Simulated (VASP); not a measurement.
# Li3ClO (Pm-3m) in VASP: notebook

Runs on Li3ClO. Level: PBEsol. Tasks: single point, relaxation of cell and atoms.

Program: VASP 6.6.1. These are calculated values, not measurements. Logs are shortened: lines on timing, memory, paths and dates and some standing lists are left out, and cuts for length are marked.

## Step 1: The cell of the first run

The structure is cubic, space group Pm-3m (No. 221). Conventional cell: a = 3.840 Å, b = 3.840 Å, c = 3.840 Å, α = 90.00°, β = 90.00°, γ = 90.00°. Within 2.5 Å of Li (site symmetry 4/mmm) lie 2 O at 1.92 Å. Within 3.6 Å of Cl (site symmetry m-3m) lie 12 Li at 2.71 Å and 8 O at 3.33 Å. Within 2.5 Å of O (site symmetry m-3m) lie 6 Li at 1.92 Å.

## Step 2: Single point, PBEsol

File INCAR:

```
SYSTEM = Li3ClO
ALGO     = Normal         ! electronic algorithm
EDIFF    = 1E-6           ! SCF threshold, eV
ENCUT    = 520            ! plane-wave cutoff, eV
GGA      = PS             ! functional
ISIF     = 2              ! what is computed and relaxed
ISMEAR   = 0              ! smearing method
LASPH    = .TRUE.         ! aspherical terms in the spheres
LCHARG   = .FALSE.        ! write CHGCAR
LREAL    = .FALSE.        ! projectors in reciprocal space
LWAVE    = .FALSE.        ! write WAVECAR
NBANDS   = 19             ! bands
NELM     = 60             ! most SCF steps
PREC     = Accurate       ! precision mode
SIGMA    = 0.02           ! smearing width, eV
```

File KPOINTS:

```
k-points
0
G
  6 6 6
  0 0 0
```

File POSCAR:

```
Li3ClO
1.0
    3.8395493761      0.0000000000      0.0000000000
    0.0000000000      3.8395493761      0.0000000000
    0.0000000000      0.0000000000      3.8395493761
Li Cl O
3 1 1
Direct
    0.0000000000      0.5000000000      0.5000000000
    0.5000000000      0.0000000000      0.5000000000
    0.5000000000      0.5000000000      0.0000000000
    0.0000000000      0.0000000000      0.0000000000
    0.5000000000      0.5000000000      0.5000000000
```

Potentials or basis: VASP PAW PBE potentials, release 64 (Li_sv, Cl, O).

The run is started by

```sh
cat potpaw_PBE.64/Li_sv/POTCAR potpaw_PBE.64/Cl/POTCAR potpaw_PBE.64/O/POTCAR > POTCAR
mpirun -np 1 vasp_std > vasp.out
```

OUTCAR:

```text
SYSTEM = Li3ClO
   EDIFF = 1E-6
   ENCUT = 520
   GGA = PS
   ISIF = 2
   ISMEAR = 0
   LASPH = .TRUE.
   LREAL = .FALSE.
   NELM = 60
   PREC = Accurate

 ion  position               nearest neighbor table
   1  0.000  0.500  0.500-   5 1.92   5 1.92
   2  0.500  0.000  0.500-   5 1.92   5 1.92
   3  0.500  0.500  0.000-   5 1.92   5 1.92
   4  0.000  0.000  0.000-
   5  0.500  0.500  0.500-   1 1.92   2 1.92   3 1.92   3 1.92   2 1.92   1 1.92

  LATTYP: Found a simple cubic cell.
 ALAT       =     3.8395493761

  Lattice vectors:

 A1 = (   3.8395493761,   0.0000000000,   0.0000000000)
 A2 = (   0.0000000000,   3.8395493761,   0.0000000000)
 A3 = (   0.0000000000,   0.0000000000,   3.8395493761)

Analysis of symmetry for initial positions (statically):
=====================================================================
 Subroutine PRICEL returns:
 Original cell was already a primitive cell.

 Routine SETGRP: Setting up the symmetry group for a
 simple cubic supercell.

 Subroutine GETGRP returns: Found 48 space group operations
 (whereof 48 operations were pure point group operations)
 out of a pool of 48 trial point group operations.

The static configuration has the point symmetry O_h .

Analysis of symmetry for dynamics (positions and initial velocities):
=====================================================================
 Subroutine PRICEL returns:
 Original cell was already a primitive cell.

 Routine SETGRP: Setting up the symmetry group for a
 simple cubic supercell.

 Subroutine GETGRP returns: Found 48 space group operations
 (whereof 48 operations were pure point group operations)
 out of a pool of 48 trial point group operations.

The dynamic configuration has the point symmetry O_h .

 Subroutine INISYM returns: Found 48 space group operations
 (whereof 48 operations are pure point group operations),
 and found     1 'primitive' translations

----------------------------------------------------------------------------------------

                                     Primitive cell

  volume of cell :      56.6032

[... 84 lines left out ...]
   LNONCOLLINEAR =      F non collinear calculations
   LSORBIT =      F    spin-orbit coupling
   LASPH  =      T    aspherical Exc in radial PAW
   ENCUT  =  520.0 eV  38.22 Ry    6.18 a.u.   7.14  7.14  7.14*2*pi/ulx,y,z
   NELM   =     60;   NELMIN=  2; NELMDL= -5     # of ELM steps
   EDIFF  = 0.1E-05   stopping-criterion for ELM
   LREAL  =      F    real-space projection
   EDIFFG = 0.1E-04   stopping-criterion for IOM
   NSW    =      0    number of steps for IOM
   IBRION =     -1    ionic relax: 0-MD 1-quasi-New 2-CG
   NFREE  =      0    steps in history (QN), initial steepest desc. (CG)
   ISIF   =      2    stress and relaxation
   ISYM   =      2    0-nonsym 1-usesym 2-fastsym
   POTIM  = 0.5000    time-step for ionic-motion
   TEBEG  =    0.0;   TEEND  =   0.0 temperature during run
   PSTRESS=    0.0 pullay stress
   NELECT =      22.0000    total number of electrons
   NUPDOWN=      -1.0000    fix difference up-down
   EMIN   =  10.00;   EMAX   =-10.00  energy-range for DOS
   EFERMI =   0.00;   METHOD = LEGACY
   ISMEAR =     0;   SIGMA  =   0.02  broadening in eV -4-tet -1-fermi 0-gaus
   EFERMI_NEDOS =   21; number of points for ismear=-14 and -15
   IALGO  =     38    algorithm
   IMIX   =      4    mixing-type and parameters
     AMIX     =   0.40;   BMIX     =  1.00
     AMIX_MAG =   1.60;   BMIX_MAG =  1.00
  volume/ion in A,a.u.               =      11.32        76.40
  Fermi-wavevector in a.u.,A,eV,Ry     =   1.194727  2.257707 19.420594  1.427373
  Thomas-Fermi vector in A             =   2.330710
   LORBIT       =      0    0 simple, 1 ext, 2 COOP (PROOUT), +10 PAW based schemes
   GGA     = PS    functional components
   LHFCALC =     F    Hartree Fock is set to
   AEXX    =    0.0000 exact exchange contribution
   IVDW    =     0    specifies the selected vdW correction
   LEPSILON=     F    determine dielectric tensor
   LRPA    =     F    only Hartree local field effects (RPA)
 non-spin polarized calculation
 Gauss-broadening in eV      SIGMA  =   0.02
  energy-cutoff  :      520.00
  volume of cell :       56.60
 maximum number of plane-waves:      1568
 NGX is ok and might be reduce to    30
   NGX = 15   NGY = 15   NGZ = 15

 number of electron      22.0000019 magnetization

 Free energy of the ion-electron system (eV)
  ---------------------------------------------------
  ext. energy  EPLUGINS =         0.00000000
  ---------------------------------------------------
  free energy    TOTEN  =       -22.32217414 eV

  energy without entropy =      -22.32217414  energy(sigma->0) =      -22.32217414

 E-fermi :   2.1130     XC(G=0):  -9.4973

 val. band max:        1.9940905452   @ k =   0.5000   0.5000   0.0000
 cond. band min:       6.7426819982   @ k =   0.5000   0.5000   0.0000
 fundamental gap:      4.7485914530
 Fermi energy:         2.1130398250

 k-point     1 :       0.0000    0.0000    0.0000
  band No.  band energies     occupation
      1     -40.7579      2.00000
      2     -40.6733      2.00000
      3     -40.6733      2.00000
      4     -13.1946      2.00000
      5     -12.2260      2.00000
      6      -1.1341      2.00000
[... 417 lines left out ...]
      6      -1.7788      2.00000
[... 11 lines left out ...]
     18      13.1845      0.00000
     19      17.5237      0.00000

------------------------ aborting loop because EDIFF is reached ----------------------------------------

  FORCE on cell =-STRESS in cart. coord.  units (eV):
  Direction    XX          YY          ZZ          XY          YZ          ZX
  --------------------------------------------------------------------------------------
  -------------------------------------------------------------------------------------
  Total        0.0300969      0.0300969      0.0300969      0.0000000      0.0000000     -0.0000000
  in kB        0.8519061      0.8519061      0.8519061      0.0000000      0.0000000     -0.0000000
  external PRESSURE =       0.8519061 kB  Pullay stress =       0.0000000 kB

 VOLUME and BASIS-vectors are now :
 -----------------------------------------------------------------------------
  energy-cutoff  :      520.00
  volume of cell :       56.60
      direct lattice vectors                 reciprocal lattice vectors
     3.839549376  0.000000000  0.000000000     0.260447230  0.000000000  0.000000000
     0.000000000  3.839549376  0.000000000     0.000000000  0.260447230  0.000000000
     0.000000000  0.000000000  3.839549376     0.000000000  0.000000000  0.260447230

 POSITION                                       TOTAL-FORCE (eV/Angst)
 -----------------------------------------------------------------------------------
      0.00000      1.91977      1.91977         0.000000      0.000000      0.000000
      1.91977      0.00000      1.91977         0.000000      0.000000      0.000000
      1.91977      1.91977      0.00000         0.000000      0.000000      0.000000
      0.00000      0.00000      0.00000         0.000000      0.000000      0.000000
      1.91977      1.91977      1.91977         0.000000      0.000000      0.000000
 -----------------------------------------------------------------------------------
    total drift:                                0.000000      0.000000      0.000000

  FREE ENERGIE OF THE ION-ELECTRON SYSTEM (eV)
  ---------------------------------------------------
  free  energy   TOTEN  =       -22.3221741386 eV

  energy  without entropy=      -22.3221741386  energy(sigma->0) =      -22.32217414
```

stdout:

```text
POSCAR found type information on POSCAR LiClO
 POSCAR found :  3 types and       5 ions
 scaLAPACK will be used
 -----------------------------------------------------------------------------
|                                                                             |
|                                                                             |
|     You enforced a specific xc type in the INCAR file but a different       |
|     I HOPE YOU KNOW WHAT YOU ARE DOING!                                     |
|                                                                             |
 -----------------------------------------------------------------------------

 LDA part: xc-table for (Slater+PW92), standard interpolation
 POSCAR, INCAR and KPOINTS ok, starting setup
 FFT: planning ... GRIDC
 FFT: planning ... GRID_SOFT
 FFT: planning ... GRID
 WAVECAR not read
 entering main loop
```

It took 25 s on 1 thread of Intel Xeon Platinum 8488C (Sapphire Rapids), shared host; peak memory 0.17 GiB.

What came out:

* Free energy: -22.3222 eV
* Band gap on the k mesh: 4.75 eV

Levels at points of the mesh, in eV from the valence-band top:
```csv
k point,band 8,band 9,band 10,band 11,band 12,band 13,band 14,band 15
"(0.00, 0.00, 0.00)",-3.13,-0.54,-0.54,-0.54,4.95,6.94,6.94,11.98
"(0.50, 0.00, 0.00)",-2.45,-1.20,-1.20,-1.04,6.38,6.60,9.00,9.00
"(0.50, 0.50, 0.00)",-2.22,-0.98,0.00,0.00,4.75,6.86,7.87,7.87
"(0.50, 0.50, 0.50)",-3.77,-0.78,-0.78,-0.78,8.88,8.88,8.88,8.91
```

Caveat: the cutoff is under 1.25 times the usual one of these potentials, so pressure, stress and relaxed cells hold a basis-set (Pulay) error; the PAW data sets were made with another functional, which shifts forces and pressure a little. A k mesh can miss the band edges.

## Step 3: Relaxation of cell and atoms, PBEsol

This run uses another cell than the first one, of 11.94 Å³/atom.

File INCAR:

```
SYSTEM = Li3ClO
ALGO     = Normal         ! electronic algorithm
EDIFF    = 1E-6           ! SCF threshold, eV
EDIFFG   = -0.005         ! ionic threshold
ENCUT    = 600            ! plane-wave cutoff, eV
GGA      = PS             ! functional
IBRION   = 2              ! ionic algorithm
ISIF     = 3              ! what is computed and relaxed
ISMEAR   = 0              ! smearing method
LASPH    = .True.         ! aspherical terms in the spheres
LCHARG   = .False.        ! write CHGCAR
LREAL    = .False.        ! projectors in reciprocal space
LWAVE    = .False.        ! write WAVECAR
NELM     = 100            ! most SCF steps
NSW      = 100            ! ionic steps
PREC     = Accurate       ! precision mode
SIGMA    = 0.02           ! smearing width, eV
```

File KPOINTS:

```
k-points
0
Gamma
  6 6 6
  0 0 0
```

Changes to POSCAR since step 2:

```diff
@@ -2,5 +2,5 @@
 1.0
-    3.8395493761      0.0000000000      0.0000000000
-    0.0000000000      3.8395493761      0.0000000000
-    0.0000000000      0.0000000000      3.8395493761
+    3.9083370000      0.0000000000      0.0000000000
+    0.0000000000      3.9083370000      0.0000000000
+    0.0000000000      0.0000000000      3.9083370000
 Li Cl O
```

Potentials or basis: VASP PAW PBE potentials, release 64 (Li_sv, Cl, O).

The run is started by

```sh
cat potpaw_PBE.64/Li_sv/POTCAR potpaw_PBE.64/Cl/POTCAR potpaw_PBE.64/O/POTCAR > POTCAR
mpirun -np 1 vasp_std > vasp.out
```

It took 52 s on 1 thread of Intel Xeon Platinum 8488C (Sapphire Rapids), shared host; peak memory 0.18 GiB.

The run converged. Its results:

```yaml
Free_energy: -22.3326 eV
Relaxed_volume: 11.31 Å³/atom
Relaxed_cell: a = 3.838 Å, b = 3.838 Å, c = 3.838 Å, α = 90.00°, β = 90.00°, γ = 90.00°
Space_group_after_relaxing_to_0.1_Å: Pm-3m (No. 221)
Energy_gained_by_relaxing: 5.7 meV/atom
Ionic_steps: 4
Pressure_after_relaxing: 0.0 GPa
Band_gap_on_the_k_mesh: 4.75 eV
```

Step by step:
| step | energy change (eV) | largest force (eV/Å) | pressure (GPa) | volume (Å³) |
| --- | --- | --- | --- | --- |
| 1 | 0.0000 | 0.0000 | -2.73 | 59.70 |
| 2 | -0.0222 | 0.0000 | -1.31 | 57.96 |
| 3 | -0.0282 | 0.0000 | -0.17 | 56.72 |
| 4 | -0.0283 | 0.0000 | -0.02 | 56.54 |

Final structure:
```yaml
crystal:
  lattice:
    - [3.83806, 0.00000, 0.00000]
    - [0.00000, 3.83806, 0.00000]
    - [0.00000, 0.00000, 3.83806]
  atoms:
    - { symbol: Li, position: [0.00000, 0.50000, 0.50000] }
    - { symbol: Li, position: [0.50000, 0.00000, 0.50000] }
    - { symbol: Li, position: [0.50000, 0.50000, 0.00000] }
    - { symbol: Cl, position: [0.00000, 0.00000, 0.00000] }
    - { symbol: O, position: [0.50000, 0.50000, 0.50000] }
```

Levels at points of the mesh, in eV from the valence-band top:
```csv
k point,band 7,band 8,band 9,band 10,band 11,band 12,band 13,band 14,band 15
"(0.00, 0.00, 0.00)",-3.13,-3.13,-0.54,-0.54,-0.54,4.95,6.94,6.94,11.99
"(0.50, 0.00, 0.00)",-2.45,-2.45,-1.20,-1.20,-1.04,6.38,6.61,9.01,9.01
"(0.50, 0.50, 0.00)",-4.14,-2.22,-0.98,0.00,0.00,4.75,6.86,7.88,7.88
"(0.50, 0.50, 0.50)",-3.78,-3.78,-0.78,-0.78,-0.78,8.89,8.89,8.89,8.91
```

Caveat: the cutoff is under 1.25 times the usual one of these potentials, so pressure, stress and relaxed cells hold a basis-set (Pulay) error; the PAW data sets were made with another functional, which shifts forces and pressure a little. A k mesh can miss the band edges.
